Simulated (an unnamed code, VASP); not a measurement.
**NaB: VASP beside the unnamed code**

Aim: how closely do two programs agree when they are given the same cell, functional and k mesh? The cell is taken from a series of runs on this material, whose earlier steps may have relaxed, scaled, displaced or heated it; both programs get it as it stands.

Calculated with the unnamed code; plane waves, with VASP 6.6.1 beside it; LDA.

### 1. Set-up

The structure is cubic, space group Fm-3m (No. 225). Conventional cell: a = 5.368 Å, b = 5.368 Å, c = 5.368 Å, α = 90.00°, β = 90.00°, γ = 90.00°. Na has 6 B at 2.68 Å nearest. Nearest to B lie 6 Na at 2.68 Å. Farther neighbours are not listed.

As a file:

```xyz
2
Lattice="-2.6839 0.0000 2.6839 0.0000 2.6839 2.6839 -2.6839 2.6839 0.0000" Properties=species:S:1:pos:R:3 pbc="T T T"
Na    0.0000    0.0000    0.0000
B    -2.6839    2.6839    2.6839
```

### 2. VASP: relaxation of cell and atoms, LDA

The relaxed volume is the usual yardstick between codes: in a stiff, nearly cubic crystal its relative difference is about their pressure difference at one cell divided by the bulk modulus.

Lines of VASP's logs that name or quote its potential files are left out.

INCAR

```
SYSTEM = NaB
  PREC = Accurate
  ENCUT = 600
  EDIFF = 1E-6
  ISMEAR = 0
  SIGMA = 0.1
  LREAL = .False.
  LASPH = .True.
  NELM = 80
  ALGO = Fast
  ISIF = 3
  LWAVE = .False.
  LCHARG = .False.
  IBRION = 2
  NSW = 100
  EDIFFG = -0.005
```

POSCAR

```
NaB
1.0
   -2.6838690000      0.0000000000      2.6838690000
    0.0000000000      2.6838690000      2.6838690000
   -2.6838690000      2.6838690000      0.0000000000
Na B
1 1
Direct
    0.0000000000      0.0000000000      0.0000000000
    0.5000000000      0.5000000000      0.5000000000
```

KPOINTS

```
regular mesh
0
Gamma
  12 12 12
  0 0 0
```

The projector-augmented-wave data sets are Na_pv and B (LDA family, release 64).

Command:

```bash
> mpirun -np 1 vasp_std > vasp.out
```

Numbers of over 12 decimals in the logs are rounded to 6 here.

Log:

```text
[banner, memory and clock lines left out]
POSCAR found type information on POSCAR NaB
 POSCAR found :  2 types and       2 ions
 LDA part: xc-table for (Slater(with rela. corr.)+CA(PZ))
 , standard interpolation
 POSCAR, INCAR and KPOINTS ok, starting setup
 FFT: planning ... GRIDC
 FFT: planning ... GRID_SOFT
 FFT: planning ... GRID
 WAVECAR not read
 entering main loop
N       E                     dE             d eps       ncg     rms          rms(c)
DAV:   1     0.333125698336E+02    0.33313E+02   -0.59413E+03  1296   0.119E+03
DAV:   2    -0.379938693676E+01   -0.37112E+02   -0.36579E+02  1523   0.181E+02
DAV:   3    -0.498822972927E+01   -0.11888E+01   -0.11611E+01  1451   0.371E+01
DAV:   4    -0.500642140963E+01   -0.18192E-01   -0.18148E-01  1731   0.415E+00
DAV:   5    -0.500658993046E+01   -0.16852E-03   -0.16846E-03  1721   0.321E-01    0.499E-01
RMM:   6    -0.499203536257E+01    0.14555E-01   -0.11295E-02  1342   0.803E-01    0.292E-01
RMM:   7    -0.498711265173E+01    0.49227E-02   -0.19136E-02  1326   0.758E-01    0.101E-01
RMM:   8    -0.498695960640E+01    0.15305E-03   -0.23226E-03  1315   0.771E-01    0.382E-02
RMM:   9    -0.498683367455E+01    0.12593E-03   -0.67173E-04  1372   0.309E-01    0.952E-03
RMM:  10    -0.498683570735E+01   -0.20328E-05   -0.89215E-05  1432   0.152E-01    0.392E-03
RMM:  11    -0.498683715597E+01   -0.14486E-05   -0.19216E-05  1343   0.584E-02    0.257E-03
RMM:  12    -0.498683720159E+01   -0.45625E-07   -0.50609E-06  1252   0.438E-02
   1 F= -.49868372E+01 E0= -.49841049E+01  d E =-.498684E+01
[...]
2 F= -.50069267E+01 E0= -.50039252E+01  d E =-.200895E-01
[...]
3 F= -.50146601E+01 E0= -.50113651E+01  d E =-.278229E-01
[...]
4 F= -.50146852E+01 E0= -.50113793E+01  d E =-.278480E-01
[...]
5 F= -.50146550E+01 E0= -.50113615E+01  d E =0.302045E-04
[...]
6 F= -.50146799E+01 E0= -.50113774E+01  d E =0.528721E-05
[...]
7 F= -.50146750E+01 E0= -.50113744E+01  d E =0.101575E-04
       N       E                     dE             d eps       ncg     rms          rms(c)
DAV:   1    -0.501467929065E+01   -0.42525E-05   -0.51577E-05  1379   0.145E-01    0.817E-03
RMM:   2    -0.501467809179E+01    0.11989E-05   -0.12017E-06   676   0.191E-02    0.420E-03
RMM:   3    -0.501467766227E+01    0.42952E-06   -0.59339E-07   673   0.118E-02
   8 F= -.50146777E+01 E0= -.50113758E+01  d E =0.749558E-05
[... lines that VASP prints between these steps are left out, but for these:]
 ZBRENT: extrapolating
 ZBRENT: bracketing found
 ZBRENT: accuracy reached
 ZBRENT: interpolating
 ZBRENT: interpolating
 reached required accuracy - stopping structural energy minimisation
```

From OUTCAR (step 2):

```text
 ion  position               nearest neighbor table
   1  0.000  0.000  0.000-
   2  0.500  0.500  0.500-

----------------------------------------------------------------------------------------

  volume of cell :      38.6646

  direct lattice vectors                    reciprocal lattice vectors
    -2.683869000  0.000000000  2.683869000    -0.186298214 -0.186298214  0.186298214
     0.000000000  2.683869000  2.683869000     0.186298214  0.186298214  0.186298214
    -2.683869000  2.683869000  0.000000000    -0.186298214  0.186298214 -0.186298214

 Following reciprocal coordinates:
            Coordinates               Weight
  0.000000  0.000000  0.000000      1.000000
  0.083333  0.000000  0.000000      8.000000
  0.166667  0.000000  0.000000      8.000000
  0.250000  0.000000  0.000000      8.000000
  0.333333  0.000000  0.000000      8.000000
  0.416667  0.000000  0.000000      8.000000
  0.500000  0.000000  0.000000      4.000000
  0.083333  0.083333  0.000000      6.000000
  0.166667  0.083333  0.000000     24.000000
  0.250000  0.083333  0.000000     24.000000
  0.333333  0.083333  0.000000     24.000000
  0.416667  0.083333  0.000000     24.000000
  0.500000  0.083333  0.000000     24.000000
 -0.416667  0.083333  0.000000     24.000000
 -0.333333  0.083333  0.000000     24.000000
 -0.250000  0.083333  0.000000     24.000000
 -0.166667  0.083333  0.000000     24.000000
 -0.083333  0.083333  0.000000     12.000000
  0.166667  0.166667  0.000000      6.000000
  0.250000  0.166667  0.000000     24.000000
  0.333333  0.166667  0.000000     24.000000
  0.416667  0.166667  0.000000     24.000000
  0.500000  0.166667  0.000000     24.000000
 -0.416667  0.166667  0.000000     24.000000
 [... further k-points ...]
   k-points           NKPTS =     72   k-points in BZ     NKDIM =     72   number of bands    NBANDS=      9
   number of dos      NEDOS =    301   number of ions     NIONS =      2
   total plane-waves  NPLWV =  27000
   dimension x,y,z NGX =    30 NGY =   30 NGZ =   30
[...]
1     -21.9843      2.00000
      2     -21.9435      2.00000
      3     -21.9435      2.00000
      4      -4.9875      2.00000
      5       0.1932      2.00000
      6       3.0309      0.00000
      7       3.0309      0.00000
      8       8.7853      0.00000
      9      12.0804      0.00000

 k-point     6 :       0.4167    0.0000    0.0000
  band No.  band energies     occupation
      1     -21.9952      2.00000
      2     -21.9446      2.00000
      3     -21.9446      2.00000
      4      -4.4217      2.00000
      5      -0.7339      2.00000
      6       2.9158      0.00000
      7       2.9158      0.00000
      8       8.5763      0.00000
      9      11.8304      0.00000

 k-point     7 :       0.5000    0.0000    0.0000
  band No.  band energies     occupation
      1     -21.9992      2.00000
      2     -21.9450      2.00000
      3     -21.9450      2.00000
      4      -4.1408      2.00000
      5      -1.1394      2.00000
      6       2.8751      0.00000
      7       2.8751      0.00000
      8       8.5096      0.00000
      9      11.7602      0.00000

 k-point     8 :       0.0833    0.0833    0.0000
  band No.  band energies     occupation
      1     -21.9428      2.00000
      2     -21.9404      2.00000
      3     -21.9404      2.00000
      4      -6.2284      2.00000
      5       3.2742      0.00000
      6       3.4390      0.00000
      7       3.4390      0.00000
      8       9.6245      0.00000
      9      10.6846      0.00000

 [... further k-points ...]

------------------------ aborting loop because EDIFF is reached ----------------------------------------

  FORCE on cell =-STRESS in cart. coord.  units (eV):
  Direction    XX          YY          ZZ          XY          YZ          ZX
  --------------------------------------------------------------------------------------
  augment    46.64400    46.64400    46.64400     0.00001    -0.00001     0.00001
  -------------------------------------------------------------------------------------
  Total       -0.0061576     -0.0061576     -0.0061576     -0.0000000     -0.0000000      0.0000000
  in kB       -0.2788748     -0.2788748     -0.2788748     -0.0000000     -0.0000000      0.0000000
  external PRESSURE =      -0.2788748 kB  Pullay stress =       0.0000000 kB

 VOLUME and BASIS-vectors are now :
 -----------------------------------------------------------------------------
  energy-cutoff  :      600.00
  volume of cell :       35.38
      direct lattice vectors                 reciprocal lattice vectors
    -2.605524552 -0.000000000  2.605524552    -0.191899938 -0.191899938  0.191899938
     0.000000000  2.605524552  2.605524552     0.191899938  0.191899938  0.191899938
    -2.605524552  2.605524552  0.000000000    -0.191899938  0.191899938 -0.191899938

 POSITION                                       TOTAL-FORCE (eV/Angst)
 -----------------------------------------------------------------------------------
     -2.60552      2.60552      0.00000         0.000000     -0.000000      0.000000
     -2.60552      2.60552      2.60552        -0.000000      0.000000     -0.000000
 -----------------------------------------------------------------------------------
    total drift:                               -0.000000      0.000000      0.000000

  FREE ENERGIE OF THE ION-ELECTRON SYSTEM (eV)
  ---------------------------------------------------
  free  energy   TOTEN  =        -5.0146776623 eV

  energy  without entropy=       -5.0080740290  energy(sigma->0) =       -5.01137585

 reached required accuracy - stopping structural energy minimisation

[... 16 further parts left out ...]
```

CONTCAR:

```
NaB
   1.00000000000000
    -2.6055245516949612   -0.0000000000000000    2.6055245516949612
     0.0000000000000000    2.6055245516949612    2.6055245516949612
    -2.6055245516949612    2.6055245516949612    0.0000000000000000
  Na              B
     1     1
Direct
     0.0000000000000000    0.0000000000000000    1.0000000000000000
     0.5000000000000000    0.5000000000000000    0.5000000000000000
```

### 3. The unnamed code: relaxation of cell and atoms, LDA

The unnamed code runs on its default PAW (the set named soft_2) files.

The same cell, functional (in two slightly different forms), mesh and smearing now go to the unnamed code, which takes its cutoff from its data sets.

input.yaml

```yaml
crystal:
  lattice:
    - [-2.683869, 0.0, 2.683869]
    - [0.0, 2.683869, 2.683869]
    - [-2.683869, 2.683869, 0.0]
  atoms:
    - { symbol: Na, position: [0.0, 0.0, 0.0] }
    - { symbol: B, position: [0.5, 0.5, 0.5] }
kpoints:
  mp_grid: { grid: [12, 12, 12] }
hamiltonian:
  xc: lda
scf:
  occupations: { method: gaussian, width: 0.1 }
output:
  forces: true
  stress: true
  eigenvalues: true
relax:
  adjacent_minimum: "off"
  f_tol: 0.005
  max_steps: 80
  cell: { stress_tol: 0.05 }
```

Command:

```bash
> dft run input.yaml --threads 2 --pin off --max-ram 5120MiB --backend cpu --events-out ev --progress --plain --runs-dir out
```

Log:

```text
Engine: dft, x86_64-unknown-linux-gnu
Pseudopotentials: kind: paw
Pseudopotential: Na, paw, valence charge 9, recommended cutoff 420 eV (normal), Na.paw
Pseudopotential: B, paw, valence charge 3, recommended cutoff 420 eV (normal), B.paw
Functional definition: SPW92
  exchange = slater_x
  correlation = pw_c
Crystal: 2 atoms, lattice volume = 38.665 Å³
Basis set: ecut = 420 eV, 749 PW (Γ)
Bands: 10, of which v1, the nominal top of the filled ones, is band 6 counted from 1 (5 counted from 0)
Symmetry: 48 space group operations
Space group: Fm-3m (ITA 225), of the structure as read, at distance tolerance 3.4e-5 Å
k-points: 72 of 1728
Non-local potential: Na, projectors of the file, l = 0: 3, l = 1: 2, l = 2: 1
Non-local potential: B, projectors of the file, l = 0: 2, l = 1: 2, l = 2: 1
PAW form: soft (Blöchl's): semilocal exchange-correlation on the pseudo side does not see the compensation charge
PAW frozen core: Na, regenerated for the run's functional, and the local potential with it (the file was generated under x = pbe(κ = 0.804, μ = 0.219515), c = pbe(β = 0.066725))
PAW frozen core: B, regenerated for the run's functional, and the local potential with it (the file was generated under x = pbe(κ = 0.804, μ = 0.219515), c = pbe(β = 0.066725))
PAW one-centre angular grid: Na, 110 points (default); XC on 64 Gauss nodes
PAW one-centre angular grid: B, 110 points (default); XC on 64 Gauss nodes
Initial density: superposition of atomic densities (neutral atoms: chi_scale 0, normalization atom), corrected by the library's trained network
Initial wavefunctions: pseudopotential atomic-orbital guess
Functional: x = slater, c = lda
SCF iter   1: F=—  HF=-1612.447729 eV  |F-HF|=—  |Δ(HF+E_count)|=         —  Δρ=7.08e-3  dr2=1.01e-2  ethr=1.77e-3  ⟨swp⟩=4.8  Hψ=3964  notcnv=0
preconditioner: auto → none  [metal: Δε(μ)=0.054 eV  Ē_g=7.808 eV  σ=0.100 eV  W_gap=0.29  n_scr=8 (ndim 8)  ℏωp=11.9 eV  f_vac=0.000  D(μ)=1.07/eV (n_scr^D=8)  sad-step TF]
SCF iter   2: F=—  HF=-1612.440954 eV  |F-HF|=—  |Δ(HF+E_count)|=   6.77e-3  Δρ=1.92e-3  dr2=1.10e-3  ethr=8.43e-5  ⟨swp⟩=2.0  Hψ=1584  notcnv=0
SCF iter   3: F=—  HF=-1612.440557 eV  |F-HF|=—  |Δ(HF+E_count)|=   3.97e-4  Δρ=3.29e-4  dr2=2.42e-5  ethr=9.16e-6  ⟨swp⟩=2.1  Hψ=1064  notcnv=0
SCF iter   4: F=—  HF=-1612.440570 eV  |F-HF|=—  |Δ(HF+E_count)|=   1.23e-5  Δρ=6.17e-5  dr2=8.49e-7  ethr=2.02e-7  ⟨swp⟩=2.0  Hψ=1062  notcnv=0
iter 5 did not close the SCF: its close was put off for the readings that it lacked (scf_convergence_deferred on its scf_iter line)
SCF iter   5: F=-1612.440570 eV  HF=-1612.440570 eV  |F-HF|=5.79e-9  |Δ(HF+E_count)|=   6.53e-7  Δρ=4.80e-6  dr2=1.11e-8  ethr=7.08e-9  ⟨swp⟩=1.8  Hψ=773  notcnv=0
SCF iter   6: F=-1612.440570 eV  HF=-1612.440570 eV  |F-HF|=2.71e-10  |Δ(HF+E_count)|=   2.99e-9  Δρ=8.20e-7  dr2=3.62e-10  ethr=9.26e-11  ⟨swp⟩=2.4  Hψ=2356  notcnv=0
SCF 1 converged in 6 iterations: F = -1612.440570 eV  dr2 = 3.62e-10
  greatest PAW one-centre occupation: 0.999 electrons in one spin orbital (limit 2), on the Na atom at site 0 (counted from 0), in its partial waves of l = 0
relax step   1: F+E_penalty+E_count = -1612.44057038 eV  Δ(F+E_penalty+E_count) = +0.000e0 eV  max|allowed force component| = 7.231e-31 eV/Å  Δτ_max = 0.0000 Å  P = -2.481 GPa  Ω = 38.665 Å³  (6 SCF iters, dr2 threshold 1.00e-7 eV, accepted)
[...]
relax step   2: F+E_penalty+E_count = -1612.46865207 eV  Δ(F+E_penalty+E_count) = -2.808e-2 eV  max|allowed force component| = 2.178e-30 eV/Å  Δτ_max = 0.0000 Å  P = -0.399 GPa  Ω = 35.754 Å³  energy of the carried Pulay correction = +6.273e-4 eV  (4 SCF iters, dr2 threshold 2.00e-7 eV, accepted)
[...]
relax step   3: F+E_penalty+E_count = -1612.46931475 eV  Δ(F+E_penalty+E_count) = -6.627e-4 eV  max|allowed force component| = 4.930e-30 eV/Å  Δτ_max = 0.0000 Å  P = +0.060 GPa  Ω = 35.245 Å³  energy of the carried Pulay correction = +7.421e-4 eV  (3 SCF iters, dr2 threshold 2.00e-7 eV, accepted)
[...]
relax step   4: F+E_penalty+E_count = -1612.46931278 eV  Δ(F+E_penalty+E_count) = +1.968e-6 eV  max|allowed force component| = 1.183e-30 eV/Å  Δτ_max = 0.0000 Å  P = +0.002 GPa  Ω = 35.307 Å³  energy of the carried Pulay correction = +7.280e-4 eV  (3 SCF iters, dr2 threshold 9.07e-9 eV, accepted)
[...]
relax step   5: F+E_penalty+E_count = -1612.46879796 eV  Δ(F+E_penalty+E_count) = +5.148e-4 eV  max|allowed force component| = 3.270e-30 eV/Å  Δτ_max = 0.0000 Å  P = -0.014 GPa  Ω = 35.307 Å³  stress off target by 1.43e-2 GPa  SCF on the basis re-selected at this cell (its energy is not comparable with the rows above)  (4 SCF iters)
basis re-selected at this cell: Δ(F+E_penalty+E_count) = +5.148e-4 eV, ΔP = -0.017 GPa vs the last step (what re-selecting the basis moved, of the pressure what is left beyond the Pulay correction that the steps carried, after the strain that the cell walked since its last selection, with what the two solves' SCF thresholds leave and, on support functions, any second-order correction that the steps lacked; it is no measure of the basis error at this ecutwfc). The dense FFT grid was sized anew with the basis: this SCF ran on 25×25×25 points, the steps before it on 27×27×27, so part of this shift can come from that change (see relax.cell in the input reference). [rest of the remark cut]
SCF converged after 4 iterations
Free energy (F): -1612.468798 eV
Harris-Foulkes:  -1612.468798 eV  (|F-HF|=4.55e-13)
Internal energy: -1612.462164 eV  (E = F + TS)
E sigma→0 (E₀):  -1612.465481 eV
Entropy (-TS):   -0.006634 eV (-3.317 meV/atom)
Fermi energy:    3.077827 eV
--- Per-component energies (eV) ---
  E_band       = -214.699434
  E_kinetic    = 156.612141
  E_local      = -1356.529366  (includes V_loc(G=0)·N_el)
  E_nonlocal   = 133.180755
  E_hartree    = 488.410329
  E_xc         = -65.785930
  E_vxc        = -82.048272  (∫ρ·V_xc dr)
  E_paw        = -316.685905  (= ΣΔE_a)
  E_vpaw       = -42.735353  (= ΣTr[D̂ρ^β])
  E_aug_tail   = -0.000004  (compensation charges beyond the density's cutoff)
  E_ewald      = -651.850907
  E_core_change = 0.186724  (= ΣΔE_core)
  E_smearing   = -0.006634  (= −TS)
  E_closure    = 0.000000  (closes the sum)
  Σ components = -1612.468798   (vs F -1612.468798, Δ=0.00e0)
--- Forces (eV/Å), atoms counted from 1 ---
  atom   1  Na     0.00000000     0.00000000     0.00000000
  atom   2  B     -0.00000000    -0.00000000    -0.00000000
  max |Σ_I F_I| component: 5.55e-30 eV/Å
--- Stress (GPa, compression-positive) ---
       -0.014294      -0.000000      -0.000000
       -0.000000      -0.014294       0.000000
       -0.000000       0.000000      -0.014294
  P = ⅓ Tr σ = -0.0143 GPa (-0.143 kbar)
--- Band table (eV; the first three rows and the last of 72) ---
  k-point 0: bands = ["-47.3975", "-19.9091", "-19.9091", "-19.9091", "-4.2842", "5.6497", "5.6497", "5.6497", "11.4596", "13.5943"]
  k-point 1: bands = ["-47.3973", "-19.9132", "-19.9095", "-19.9095", "-4.1909", "5.3152", "5.5943", "5.5943", "11.6299", "13.0940"]
  k-point 2: bands = ["-47.3967", "-19.9243", "-19.9105", "-19.9105", "-3.9164", "4.4654", "5.4504", "5.4504", "11.6672", "12.8486"]
  k-point 71: bands = ["-47.3935", "-19.9458", "-19.9458", "-19.9302", "-1.3773", "2.4512", "2.4512", "3.5487", "12.1107", "12.6252"]
--- Relaxed structure (4 steps of the walk, 4 accepted, 1 SCFs on fresh bases) ---
  F+E_penalty+E_count = -1612.46879796 eV   max|allowed force component| = 3.270e-30 eV/Å   (the final SCF, on the basis selected at the relaxed cell)
  cell:  # Å, volume = 35.3069 Å³
    - [-2.603813, 0, 2.603813]
    - [0, 2.603813, 2.603813]
    - [-2.603813, 2.603813, 0]
  atoms:
    - { symbol: Na, position: [0, 0, 0] }
    - { symbol: B, position: [0.500000, 0.500000, 0.500000] }
```

Wall time 4.1 s (2 threads of Intel Xeon Platinum 8259CL at 2.50GHz (Skylake/Cascade Lake), shared host); peak memory 0.38 GiB.

### 4. Comparison

Known differences besides the potentials themselves: the two LDA forms differ slightly; the data sets hold 12 valence electrons in the unnamed code (on its default PAW (the set named soft_2) files) and 10 in VASP; the cutoff is 420 eV in the unnamed code and 600 eV in VASP; VASP's log shows a relativistic correction to its local exchange, the unnamed code's none; the unnamed code adds a Pulay correction to the stress that steers its cell, VASP none. Total energies have different zeros and are not compared.

Compared:

```csv
quantity,unnamed code,VASP,difference
volume (Å³),35.31,35.38,-0.20 %
"edge a after relaxation, in the typed setting (Å)",3.682,3.685,-0.07 %
```

### 5. Summary of results

```json
{
  "difference in volume (relaxation of cell and atoms, LDA)": "-0.20 %"
}
```

What this shows: The difference in volume is -0.20 % (relaxation of cell and atoms, LDA), within the 1.2 % picked in this series as the mark of a large difference, as far as the stopping tolerances let one tell. The data sets hold unlike numbers of valence electrons (12 in the unnamed code and 10 in VASP), so part of the differences may come from the potentials. Such differences can come from data sets, numerical settings and the points named under the comparisons, not from the functional's error against experiment.

[Lines on the potential files, build, host, timing and source positions are cut from VASP's logs without a mark.]

[Logs are printed without paths, hosts, clocks, repeated set-up lines and the standing remarks that a program may print on its own settings, such as how far it seeks lower states.]

[Hosts, paths, dates, database ids (printed as entryN), source tags and the programs' standing remarks are cut or masked in the printed files.]

[VASP runs that did not converge can be left out without a line of their own.]
